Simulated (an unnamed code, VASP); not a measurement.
# GaN: VASP beside the unnamed code

Aim: how closely do two programs agree when they are given the same cell, functional and k mesh? The cell is taken from a series of runs on this material, whose earlier steps may have relaxed, scaled, displaced or heated it; both programs get it as it stands.

Program: the unnamed code. Level of theory: plane waves, with VASP 6.6.1 beside it; PBE. Results are calculated unless marked as measured.

**1. The starting structure**

It takes space group Imm2 (No. 44, orthorhombic). The conventional cell has a = 3.120 Å, b = 3.210 Å, c = 4.623 Å, α = 90.00°, β = 90.00°, γ = 90.00°. Nearest to N lie 4 Ga at 1.95 to 1.97 Å. Nearest to Ga lie 4 N at 1.95 to 1.97 Å. Farther neighbours and most contacts between anions are not listed.

**2. VASP: zone-centre phonons, PBE**

Second derivatives magnify differences that forces hide, and they need a tight electronic threshold.

Lines of VASP's logs that name or quote its potential files are left out.

Input file INCAR:

```
SYSTEM = GaN
PREC = Accurate
ENCUT = 600
EDIFF = 1E-08
NELM = 120
ISMEAR = 0
SIGMA = 0.01
LREAL = .FALSE.
ALGO = Normal
GGA = PE
NBANDS = 15
LORBIT = 11
LWAVE = .FALSE.
LCHARG = .FALSE.
ISIF = 2
IBRION = 8
LASPH = .TRUE.
GGA_COMPAT = .FALSE.
EFERMI = MIDGAP
KPAR = 2
```

Input file POSCAR:

```
GaN
1.0
   -0.0317266108      2.2379083046      2.3114248593
    2.2379083046     -0.0317266108      2.3114248593
    2.2061816938      2.2061816938      0.0000000000
N Ga
1 1
Direct
    0.2520385114      0.2520385114      0.2479614886
    0.9979614886      0.9979614886      0.0020385114
```

Input file KPOINTS:

```
Automatic mesh
0
Gamma
16 16 16
0 0 0
```

PAW data sets: N and Ga_d (PBE family, release 64).

Command:

```console
$ mpirun -np 2 vasp_std
```

Numbers of over 12 decimals in the logs are rounded to 6 here.

The program printed:

```text
[banner, memory and clock lines left out]
running    2 mpi-ranks, on    1 nodes
 distrk:  each k-point on    1 cores,    2 groups
 distr:  one band on    1 cores,    1 groups

 POSCAR found type information on POSCAR N Ga
 POSCAR found :  2 types and       2 ions
 LDA part: xc-table for (Slater+PW92), standard interpolation
 POSCAR, INCAR and KPOINTS ok, starting setup
 FFT: planning ... GRIDC
 FFT: planning ... GRID_SOFT
 FFT: planning ... GRID
 WAVECAR not read
 entering main loop
       N       E                     dE             d eps       ncg     rms          rms(c)
DAV:   1     0.918118123900E+02    0.91812E+02   -0.10243E+04 20481   0.233E+03
DAV:   2    -0.700758299377E+01   -0.98819E+02   -0.91766E+02 21361   0.367E+02
DAV:   3    -0.140229207198E+02   -0.70153E+01   -0.69788E+01 20842   0.833E+01
DAV:   4    -0.141188226800E+02   -0.95902E-01   -0.95872E-01 23916   0.106E+01
DAV:   5    -0.141200574862E+02   -0.12348E-02   -0.12348E-02 22088   0.107E+00    0.767E+00
DAV:   6    -0.121353861135E+02    0.19847E+01   -0.52106E+00 28074   0.425E+01    0.267E+00
DAV:   7    -0.121434152461E+02   -0.80291E-02   -0.32976E-01 20779   0.714E+00    0.174E+00
DAV:   8    -0.121400368956E+02    0.33784E-02   -0.62736E-02 21172   0.366E+00    0.770E-01
DAV:   9    -0.121358274524E+02    0.42094E-02   -0.15909E-02 28267   0.304E+00    0.199E-01
DAV:  10    -0.121361631887E+02   -0.33574E-03   -0.15505E-03 21422   0.591E-01    0.867E-02
DAV:  11    -0.121360887500E+02    0.74439E-04   -0.27269E-04 27819   0.274E-01    0.110E-02
DAV:  12    -0.121360949164E+02   -0.61664E-05   -0.27901E-05 21745   0.672E-02    0.883E-03
DAV:  13    -0.121360947771E+02    0.13932E-06   -0.14707E-06 23881   0.135E-02    0.244E-03
DAV:  14    -0.121360947114E+02    0.65664E-07   -0.70197E-08 23949   0.299E-03    0.498E-04
DAV:  15    -0.121360947047E+02    0.66830E-08   -0.49707E-09 17533   0.702E-04
   1 F= -.12136095E+02 E0= -.12136095E+02  d E =0.000000E+00
 Linear response reoptimize wavefunctions to high precision
DAV:   1    -0.121360947135E+02   -0.87516E-08   -0.49560E-10 15125   0.315E-04
DAV:   2    -0.121360947135E+02   -0.10004E-10   -0.14272E-10 11422   0.135E-04
 Linear response DOF=           4
 Linear response progress:
  Degree of freedom:   1/  4
       N       E                     dE             d eps       ncg     rms          rms(c)
RMM:   1    -0.236647849458E+00   -0.23665E+00    0.12764E-01148294   0.389E+00
RMM:   2    -0.230472071627E+00    0.61758E-02   -0.89589E-03108882   0.104E+00    0.136E-01
RMM:   3    -0.231692530046E+00   -0.12205E-02   -0.13552E-03121328   0.322E-01    0.684E-02
RMM:   4    -0.233079946970E+00   -0.13874E-02   -0.32211E-04116896   0.132E-01    0.192E-02
RMM:   5    -0.233244955124E+00   -0.16501E-03   -0.16394E-05123822   0.400E-02    0.409E-03
RMM:   6    -0.233156863462E+00    0.88092E-04   -0.12432E-06117286   0.104E-02    0.165E-03
RMM:   7    -0.233131794016E+00    0.25069E-04   -0.11072E-07123921   0.306E-03    0.867E-05
RMM:   8    -0.233133278750E+00   -0.14847E-05   -0.17350E-08121606   0.712E-04    0.409E-05
RMM:   9    -0.233132960114E+00    0.31864E-06   -0.10085E-08123466   0.231E-04    0.552E-06
RMM:  10    -0.233132907037E+00    0.53077E-07   -0.10245E-08124740   0.850E-05    0.341E-06
RMM:  11    -0.233132941457E+00   -0.34419E-07   -0.10278E-08125482   0.439E-05    0.688E-07
RMM:  12    -0.233132944904E+00   -0.34474E-08   -0.10167E-08112150   0.304E-05    0.308E-07
 first order change of Fermi-energy   0.17633E-03
 force on displaced ion       1 direction 1 : -11.641  -0.314   0.000
 Linear response progress:
  Degree of freedom:   2/  4
       N       E                     dE             d eps       ncg     rms          rms(c)
RMM:   1    -0.236429798470E+00   -0.23643E+00    0.13431E-01 43851   0.395E+00
RMM:   2    -0.230259161458E+00    0.61706E-02   -0.91927E-03 32905   0.103E+00    0.138E-01
RMM:   3    -0.231460697308E+00   -0.12015E-02   -0.13564E-03 36445   0.321E-01    0.690E-02
RMM:   4    -0.232845820445E+00   -0.13851E-02   -0.34517E-04 35232   0.136E-01    0.189E-02
RMM:   5    -0.232988490459E+00   -0.14267E-03   -0.16524E-05 37524   0.402E-02    0.358E-03
RMM:   6    -0.232909022413E+00    0.79468E-04   -0.12172E-06 35615   0.103E-02    0.154E-03
RMM:   7    -0.232887148642E+00    0.21874E-04   -0.11067E-07 37554   0.299E-03    0.148E-04
RMM:   8    -0.232887149388E+00   -0.74588E-09   -0.19935E-08 36910   0.733E-04    0.420E-05
 first order change of Fermi-energy   0.91663E+00
 force on displaced ion       1 direction 3 :   0.000   0.000 -12.100
 Linear response progress:
  Degree of freedom:   3/  4
       N       E                     dE             d eps       ncg     rms          rms(c)
RMM:   1    -0.160597401024E+00   -0.16060E+00    0.23330E-01 78620   0.883E+00
RMM:   2    -0.159054615286E+00    0.15428E-02   -0.33114E-02121811   0.169E+00    0.526E-02
RMM:   3    -0.159217500869E+00   -0.16289E-03   -0.22760E-03122797   0.401E-01    0.326E-02
RMM:   4    -0.158817289024E+00    0.40021E-03   -0.17246E-04128939   0.121E-01    0.346E-03
RMM:   5    -0.158824388043E+00   -0.70990E-05   -0.15135E-05133367   0.362E-02    0.215E-03
RMM:   6    -0.158827234062E+00   -0.28460E-05   -0.17558E-06130947   0.122E-02    0.395E-04
RMM:   7    -0.158827656873E+00   -0.42281E-06   -0.59592E-07136058   0.426E-03    0.333E-04
RMM:   8    -0.158829070232E+00   -0.14134E-05   -0.11083E-07129329   0.165E-03    0.396E-05
RMM:   9    -0.158829176729E+00   -0.10650E-06   -0.17053E-08136289   0.610E-04    0.163E-05
RMM:  10    -0.158829279234E+00   -0.10251E-06   -0.30214E-08133904   0.251E-04    0.333E-06
RMM:  11    -0.158829286881E+00   -0.76469E-08   -0.18305E-08134130   0.110E-04    0.259E-06
 first order change of Fermi-energy  -0.15457E-04
 force on displaced ion       2 direction 1 : -11.640  -0.325  -0.000
 Linear response progress:
  Degree of freedom:   4/  4
       N       E                     dE             d eps       ncg     rms          rms(c)
RMM:   1    -0.161257390867E+00   -0.16126E+00    0.20575E-01 23767   0.870E+00
RMM:   2    -0.159361768910E+00    0.18956E-02   -0.32075E-02 36396   0.166E+00    0.537E-02
RMM:   3    -0.159536074162E+00   -0.17431E-03   -0.24601E-03 37042   0.406E-01    0.332E-02
RMM:   4    -0.159174380746E+00    0.36169E-03   -0.18546E-04 38491   0.120E-01    0.484E-03
RMM:   5    -0.159149126204E+00    0.25255E-04   -0.14598E-05 40079   0.365E-02    0.225E-03
RMM:   6    -0.159153164177E+00   -0.40380E-05   -0.16406E-06 39410   0.119E-02    0.515E-04
RMM:   7    -0.159153829063E+00   -0.66489E-06   -0.25928E-07 40576   0.420E-03    0.295E-04
RMM:   8    -0.159155868858E+00   -0.20398E-05   -0.68612E-08 39034   0.158E-03    0.312E-05
RMM:   9    -0.159155811700E+00    0.57158E-07   -0.13162E-08 40342   0.614E-04    0.182E-05
RMM:  10    -0.159155867538E+00   -0.55838E-07   -0.10531E-08 39982   0.242E-04    0.563E-06
RMM:  11    -0.159155852604E+00    0.14934E-07   -0.82085E-09 39151   0.102E-04    0.127E-06
RMM:  12    -0.159155854416E+00   -0.18126E-08   -0.34207E-08 40151   0.530E-05    0.655E-07
 first order change of Fermi-energy  -0.91541E+00
 force on displaced ion       2 direction 3 :   0.000   0.000 -12.095
 Linear response finished
```

From OUTCAR (step 2):

```text
ion  position               nearest neighbor table
   1  0.252  0.252  0.248-   2 1.95   2 1.95   2 1.97   2 1.97
   2  0.998  0.998  0.002-   1 1.95   1 1.95   1 1.97   1 1.97

  LATTYP: Found a body centered orthorhombic cell.
 ALAT       =     3.1200120724
 B/A-ratio  =     1.0287615575
 C/A-ratio  =     1.4816768690

 Subroutine GETGRP returns: Found  4 space group operations
 (whereof  4 operations were pure point group operations)

The static configuration has the point symmetry C_2v.

 Found    621 irreducible k-points:

   k-points           NKPTS =    621   k-points in BZ     NKDIM =    621   number of bands    NBANDS=     15

   dimension x,y,z NGX =    28 NGY =   28 NGZ =   28
   dimension x,y,z NGXF=    56 NGYF=   56 NGZF=   56

   ENCUT  =  600.0 eV  44.10 Ry    6.64 a.u.   6.43  6.43  6.23*2*pi/ulx,y,z

   NELECT =      18.0000    total number of electrons

 k-points in reciprocal lattice and weights: Automatic mesh
   0.00000000  0.00000000  0.00000000       0.000
   0.06250000 -0.00000000  0.00000000       0.001
   0.12500000 -0.00000000  0.00000000       0.001
   0.18750000  0.00000000  0.00000000       0.001
   0.25000000 -0.00000000  0.00000000       0.001
   0.31250000  0.00000000  0.00000000       0.001
   0.37500000  0.00000000  0.00000000       0.001
   0.43750000  0.00000000  0.00000000       0.001
   0.50000000 -0.00000000  0.00000000       0.000
[...]
0.25000000  0.25000000  0.50000000       0.000
  -0.25000000  0.25000000  0.50000000       0.000

 average (electrostatic) potential at core
       1 -62.1909       2 -63.6497

  Total        0.6056892      0.6056892     -0.0179099      0.6231771      0.0000000      0.0000000
  in kB       41.9230936     41.9230936     -1.2396449     43.1335294      0.0000000      0.0000000
  external PRESSURE =      27.5355141 kB  Pullay stress =       0.0000000 kB

  energy-cutoff  :      600.00
  volume of cell :       23.15
      direct lattice vectors                 reciprocal lattice vectors
    -0.031726611  2.237908305  2.311424859    -0.220299748  0.220299748  0.216316787
     2.237908305 -0.031726611  2.311424859     0.220299748 -0.220299748  0.216316787
     2.206181694  2.206181694  0.000000000     0.226635912  0.226635912 -0.216316787

 POSITION                                       TOTAL-FORCE (eV/Angst)
 -----------------------------------------------------------------------------------
      1.10309      1.10309      1.16514         0.000000      0.000000     -0.001541
      2.20618      2.20618      4.61343        -0.000000     -0.000000      0.001541
 -----------------------------------------------------------------------------------
    total drift:                               -0.000000     -0.000000     -0.000273

 Eigenvectors and eigenvalues of the dynamical matrix
 ----------------------------------------------------

   1 f  =   15.925281 THz   100.061492 2PiTHz  531.210198 cm-1    65.861641 meV
             X         Y         Z           dx          dy          dz
      1.103091  1.103091  1.165136    -0.000000   -0.000000    0.912598
      2.206182  2.206182  4.613426     0.000000    0.000000   -0.408858

   2 f  =   15.831529 THz    99.472430 2PiTHz  528.082964 cm-1    65.473913 meV
             X         Y         Z           dx          dy          dz
      1.103091  1.103091  1.165136     0.645236    0.645236    0.000000
      2.206182  2.206182  4.613426    -0.289258   -0.289258    0.000000

   3 f  =   15.407244 THz    96.806572 2PiTHz  513.930356 cm-1    63.719214 meV
             X         Y         Z           dx          dy          dz
      1.103091  1.103091  1.165136    -0.645340    0.645340   -0.000000
      2.206182  2.206182  4.613426     0.289027   -0.289027    0.000000

   4 f/i=    0.001354 THz     0.008508 2PiTHz    0.045167 cm-1     0.005600 meV
             X         Y         Z           dx          dy          dz
      1.103091  1.103091  1.165136     0.000000    0.000000   -0.408858
      2.206182  2.206182  4.613426    -0.000000    0.000000   -0.912598

   5 f/i=    0.002394 THz     0.015042 2PiTHz    0.079855 cm-1     0.009901 meV
             X         Y         Z           dx          dy          dz
      1.103091  1.103091  1.165136    -0.289258   -0.289258   -0.000000
      2.206182  2.206182  4.613426    -0.645236   -0.645236    0.000000

   6 f/i=    0.003190 THz     0.020041 2PiTHz    0.106395 cm-1     0.013191 meV
             X         Y         Z           dx          dy          dz
      1.103091  1.103091  1.165136     0.289027   -0.289027   -0.000000
      2.206182  2.206182  4.613426     0.645340   -0.645340    0.000000

 ELASTIC MODULI CONTR FROM IONIC RELAXATION (kBar)
 Direction    XX          YY          ZZ          XY          YZ          ZX
 --------------------------------------------------------------------------------
 XX          -3.4054     -3.4054     -4.6884    -34.3437      0.0000      0.0000
 YY          -3.4054     -3.4054     -4.6884    -34.3437      0.0000      0.0000
 ZZ          -4.6884     -4.6884     -6.4549    -47.2835      0.0000      0.0000
 XY         -34.3437    -34.3437    -47.2835   -346.3614      0.0000      0.0000
 YZ           0.0000      0.0000      0.0000      0.0000   -334.1036    -57.4487
 ZX           0.0000      0.0000      0.0000      0.0000    -57.4487   -329.7804
 --------------------------------------------------------------------------------
```

**3. The unnamed code: zone-centre phonons, PBE**

The unnamed code runs on its PAW soft_1 files.

The same cell, functional and mesh now go to the unnamed code, which takes its cutoff from its data sets.

Input file input.yaml:

```yaml
crystal:
  lattice:
    - [-0.0317266108, 2.2379083046, 2.3114248593]
    - [2.2379083046, -0.0317266108, 2.3114248593]
    - [2.2061816938, 2.2061816938, 0.0]
  atoms:
    - { symbol: "N", position: [0.2520385114, 0.2520385114, 0.2479614886] }
    - { symbol: Ga, position: [-0.0020385114, -0.0020385114, 0.0020385114] }
kpoints:
  mp_grid: { grid: [16, 16, 16] }
hamiltonian:
  xc: pbe
  pseudopotentials: { kind: paw, paw: { folder: soft_1 } }
scf:
  occupations: { method: fixed }
output:
  eigenvalues: true
phonons:
  method: dfpt
```

Command:

```console
$ dft run input.yaml --threads 4 --pin off --max-ram 10240MiB --backend cpu --events-out ev --progress --plain --runs-dir out
```

The program printed:

```text
zone centre: on kpoints.mp_grid the ground state, and the responses unless they are solved on pairs of k-points, stand on 1098 of the mesh's 4096 k-points, reduced under 2 symmetry operations, with k and −k counted as one. Each operation leaves every solved displacement unchanged or reverses it
Engine: dft, x86_64-unknown-linux-gnu
Pseudopotentials: kind: paw
Pseudopotential: N, paw, valence charge 5, recommended cutoff 420 eV (normal), soft_1/N.paw
Pseudopotential: Ga, paw, valence charge 13, recommended cutoff 420 eV (normal), soft_1/Ga.paw
Functional definition: PBE
  parameter kappa = 0.804
  parameter beta = 0.066725
  exchange = pbe_x(kappa = kappa, mu = beta*pi^2/3)
  correlation = pbe_c(beta = beta)
Crystal: 2 atoms, lattice volume = 23.148 Å³
Basis set: ecut = 420 eV, 459 PW (Γ), exchange–correlation on 48×48×48 points (8 copies of the dense FFT grid, shifted against one another)
Bands: 13, of which v1, the nominal top of the filled ones, is band 9 counted from 1 (8 counted from 0)
Symmetry: 4 space group operations
k-points: 1098 of 4096 (irreducible under 2 space group operations, time reversal used)
Non-local potential: N, projectors of the file, l = 0: 2, l = 1: 2, l = 2: 1
Non-local potential: Ga, projectors of the file, l = 0: 2, l = 1: 2, l = 2: 3, l = 3: 1
PAW form: soft (Blöchl's): semilocal exchange-correlation on the pseudo side does not see the compensation charge
PAW one-centre angular grid: N, 110 points (default); XC on 64 Gauss nodes
PAW one-centre angular grid: Ga, 590 points (default); XC on 64 Gauss nodes
Initial density: superposition of atomic densities (chi_scale 0.1, normalization cell, long waves kept (reshape's long-wave potential 0.00 eV rms))
Initial wavefunctions: pseudopotential atomic-orbital guess
Functional: x = pbe(κ = 0.804, μ = 0.219515), c = pbe(β = 0.066725)
SCF iter   1: F=—  HF=-4168.557339 eV  |F-HF|=—  |Δ(HF+E_count)|=         —  Δρ=1.10e-1  dr2=2.47e0  ethr=3.10e-3  ⟨swp⟩=4.0  Hψ=63095  notcnv=0  defer=1736
preconditioner: auto → none  [insulator: Δε(μ)=2.337 eV  Ē_g=19.015 eV  n_scr=8 (ndim 8)  ℏωp=32.7 eV  f_vac=0.000  ε∞_Penn≈4.0]
SCF iter   2: F=—  HF=-4168.024936 eV  |F-HF|=—  |Δ(HF+E_count)|=   5.32e-1  Δρ=6.12e-2  dr2=5.40e-1  ethr=3.10e-3  ⟨swp⟩=2.1  Hψ=36306  notcnv=0  defer=316
SCF iter   3: F=—  HF=-4167.899968 eV  |F-HF|=—  |Δ(HF+E_count)|=   1.25e-1  Δρ=2.02e-2  dr2=4.68e-2  ethr=3.00e-3  ⟨swp⟩=2.0  Hψ=19922  notcnv=0  defer=2193
SCF iter   4: F=—  HF=-4167.897235 eV  |F-HF|=—  |Δ(HF+E_count)|=   2.73e-3  Δρ=8.07e-3  dr2=6.72e-3  ethr=2.60e-4  ⟨swp⟩=2.0  Hψ=28801  notcnv=0  defer=2195
SCF iter   5: F=—  HF=-4167.894294 eV  |F-HF|=—  |Δ(HF+E_count)|=   2.94e-3  Δρ=8.36e-4  dr2=7.20e-5  ethr=3.74e-5  ⟨swp⟩=2.0  Hψ=25905  notcnv=0  defer=2196
SCF iter   6: F=—  HF=-4167.894327 eV  |F-HF|=—  |Δ(HF+E_count)|=   3.28e-5  Δρ=2.34e-4  dr2=6.76e-6  ethr=4.00e-7  ⟨swp⟩=2.0  Hψ=26123  notcnv=0  defer=2196
SCF iter   7: F=—  HF=-4167.894326 eV  |F-HF|=—  |Δ(HF+E_count)|=   8.88e-7  Δρ=2.40e-5  dr2=6.45e-8  ethr=3.76e-8  ⟨swp⟩=3.0  Hψ=24215  notcnv=0
SCF iter   8: F=—  HF=-4167.894326 eV  |F-HF|=—  |Δ(HF+E_count)|=   4.78e-8  Δρ=1.64e-6  dr2=4.77e-10  ethr=3.58e-10  ⟨swp⟩=2.6  Hψ=24156  notcnv=0
SCF iter   9: F=-4167.894326 eV  HF=-4167.894326 eV  |F-HF|=4.55e-12  |Δ(HF+E_count)|=  1.56e-10  Δρ=2.10e-7  dr2=1.07e-11  ethr=1.00e-12  ⟨swp⟩=6.2  Hψ=69510  notcnv=0
SCF 1 converged in 9 iterations: F = -4167.894326 eV  dr2 = 1.07e-11
  greatest PAW one-centre occupation: 0.995 electrons in one spin orbital (limit 2), on the Ga atom at site 1 (counted from 0), in its partial waves of l = 2
DFPT response loops at Γ: preconditioner auto → none (the input reference at scf.mixing.eps_inf says where Resta's filter doesn't serve); β = 0.50; Broyden in place of MSR1
SCF converged after 9 iterations
Free energy (F): -4167.894326 eV
Harris-Foulkes:  -4167.894326 eV  (|F-HF|=4.55e-12)
Internal energy: -4167.894326 eV  (E = F + TS)
E sigma→0 (E₀):  -4167.894326 eV
Fermi energy:    9.621299 eV
--- Per-component energies (eV) ---
  E_band       = -8.551404
  E_kinetic    = 240.348296
  E_local      = -1422.884679  (includes V_loc(G=0)·N_el)
  E_nonlocal   = -54.780128
  E_hartree    = 897.693597
  E_xc         = -122.183669
  E_vxc        = -130.756961  (∫ρ·V_xc dr)
  E_paw        = -2124.446445  (= ΣΔE_a)
  E_vpaw       = -435.865901  (= ΣTr[D̂ρ^β])
  E_aug_tail   = 0.000772  (compensation charges beyond the density's cutoff)
  E_ewald      = -1581.642070
  E_smearing   = -0.000000  (= −TS)
  E_closure    = 0.000000  (closes the sum)
  Σ components = -4167.894326   (vs F -4167.894326, Δ=0.00e0)
--- Band table (eV; the first three rows and the last of 1098) ---
  k-point 0: bands = [... 5 lower, -3.7052, 9.3582, 9.4256, 9.6213, 11.0947, 19.3704, 19.7988, 20.0265]
  k-point 1: bands = [... 5 lower, -3.7064, 8.9798, 9.3851, 9.4272, 11.5277, 19.4528, 19.6735, 19.9584]
  k-point 2: bands = [... 5 lower, -3.7063, 8.0094, 9.2732, 9.2754, 12.2396, 19.1507, 19.6656, 20.0531]
  k-point 1097: bands = [... 5 lower, -2.1211, 3.1610, 6.7777, 7.1771, 12.9223, 16.4478, 20.8061, 23.2928]
--- Phonons (Γ-DFPT): 4 representative perturbations + reference, on 1098 of 4096 k-points (Σ response iterations 12) ---
  k mesh reduced under 2 symmetry operations, with k and −k counted as one. Each operation leaves every solved displacement unchanged or reverses it
  ASR residual: 1.229e-4 → 0.000e0 eV/Å²; symmetrization residual: 1.362e-6 eV/Å²
  ASR residual per site (eV/Å²): 1.23e-4 1.89e-5
  Γ frequencies (cm⁻¹): 0.00 0.00 0.00 516.93 531.26 534.43
  non-analytic LO–TO correction: not included (Born effective charges unavailable; polar crystals: no LO–TO splitting at Γ)
```

Elapsed: 26 s, on 4 threads of Intel Xeon Platinum 8375C at 2.90GHz (Ice Lake), shared host; peak memory 1.3 GiB.

**4. Comparison**

Known differences besides the potentials themselves: fixed occupations in the unnamed code, narrow Gaussian smearing in VASP; the cutoff is 420 eV in the unnamed code and 600 eV in VASP. Total energies have different zeros and are not compared.

Both answers:

```
             quantity  unnamed  VASP  difference
optical mode 1 (cm⁻¹)   516.9  513.9     +0.58 %
optical mode 2 (cm⁻¹)   531.3  528.1     +0.60 %
optical mode 3 (cm⁻¹)   534.4  531.2     +0.61 %
```

Modes are paired by rising frequency, not by their patterns, so a pair may set unlike modes beside each other; they are those without the splitting of longitudinal modes.

**5. Outcome**

| Item | Value |
| --- | --- |
| r.m.s. difference of the optical zone-centre modes, each program's sorted by frequency (zone-centre phonons, PBE) | 3.1 cm⁻¹ |
| difference in optical mode 3 (zone-centre phonons, PBE) | +0.6 % |

In words: The r.m.s. difference of the optical zone-centre modes, each program's sorted by frequency is 3.1 cm⁻¹ (zone-centre phonons, PBE). Among the rows given in per cent, the largest difference of the zone-centre phonons, PBE pair is in optical mode 3, +0.6 %. Such differences can come from data sets, numerical settings and the points named under the comparisons, not from the functional's error against experiment.

[Lines on the potential files, build, host, timing and source positions are cut from VASP's logs without a mark.]

[Logs are printed without paths, hosts, clocks, repeated set-up lines and the standing remarks that a program may print on its own settings, such as how far it seeks lower states.]

[Hosts, paths, dates, database ids (printed as entryN), source tags and the programs' standing remarks are cut or masked in the printed files.]

[VASP runs that did not converge can be left out without a line of their own.]
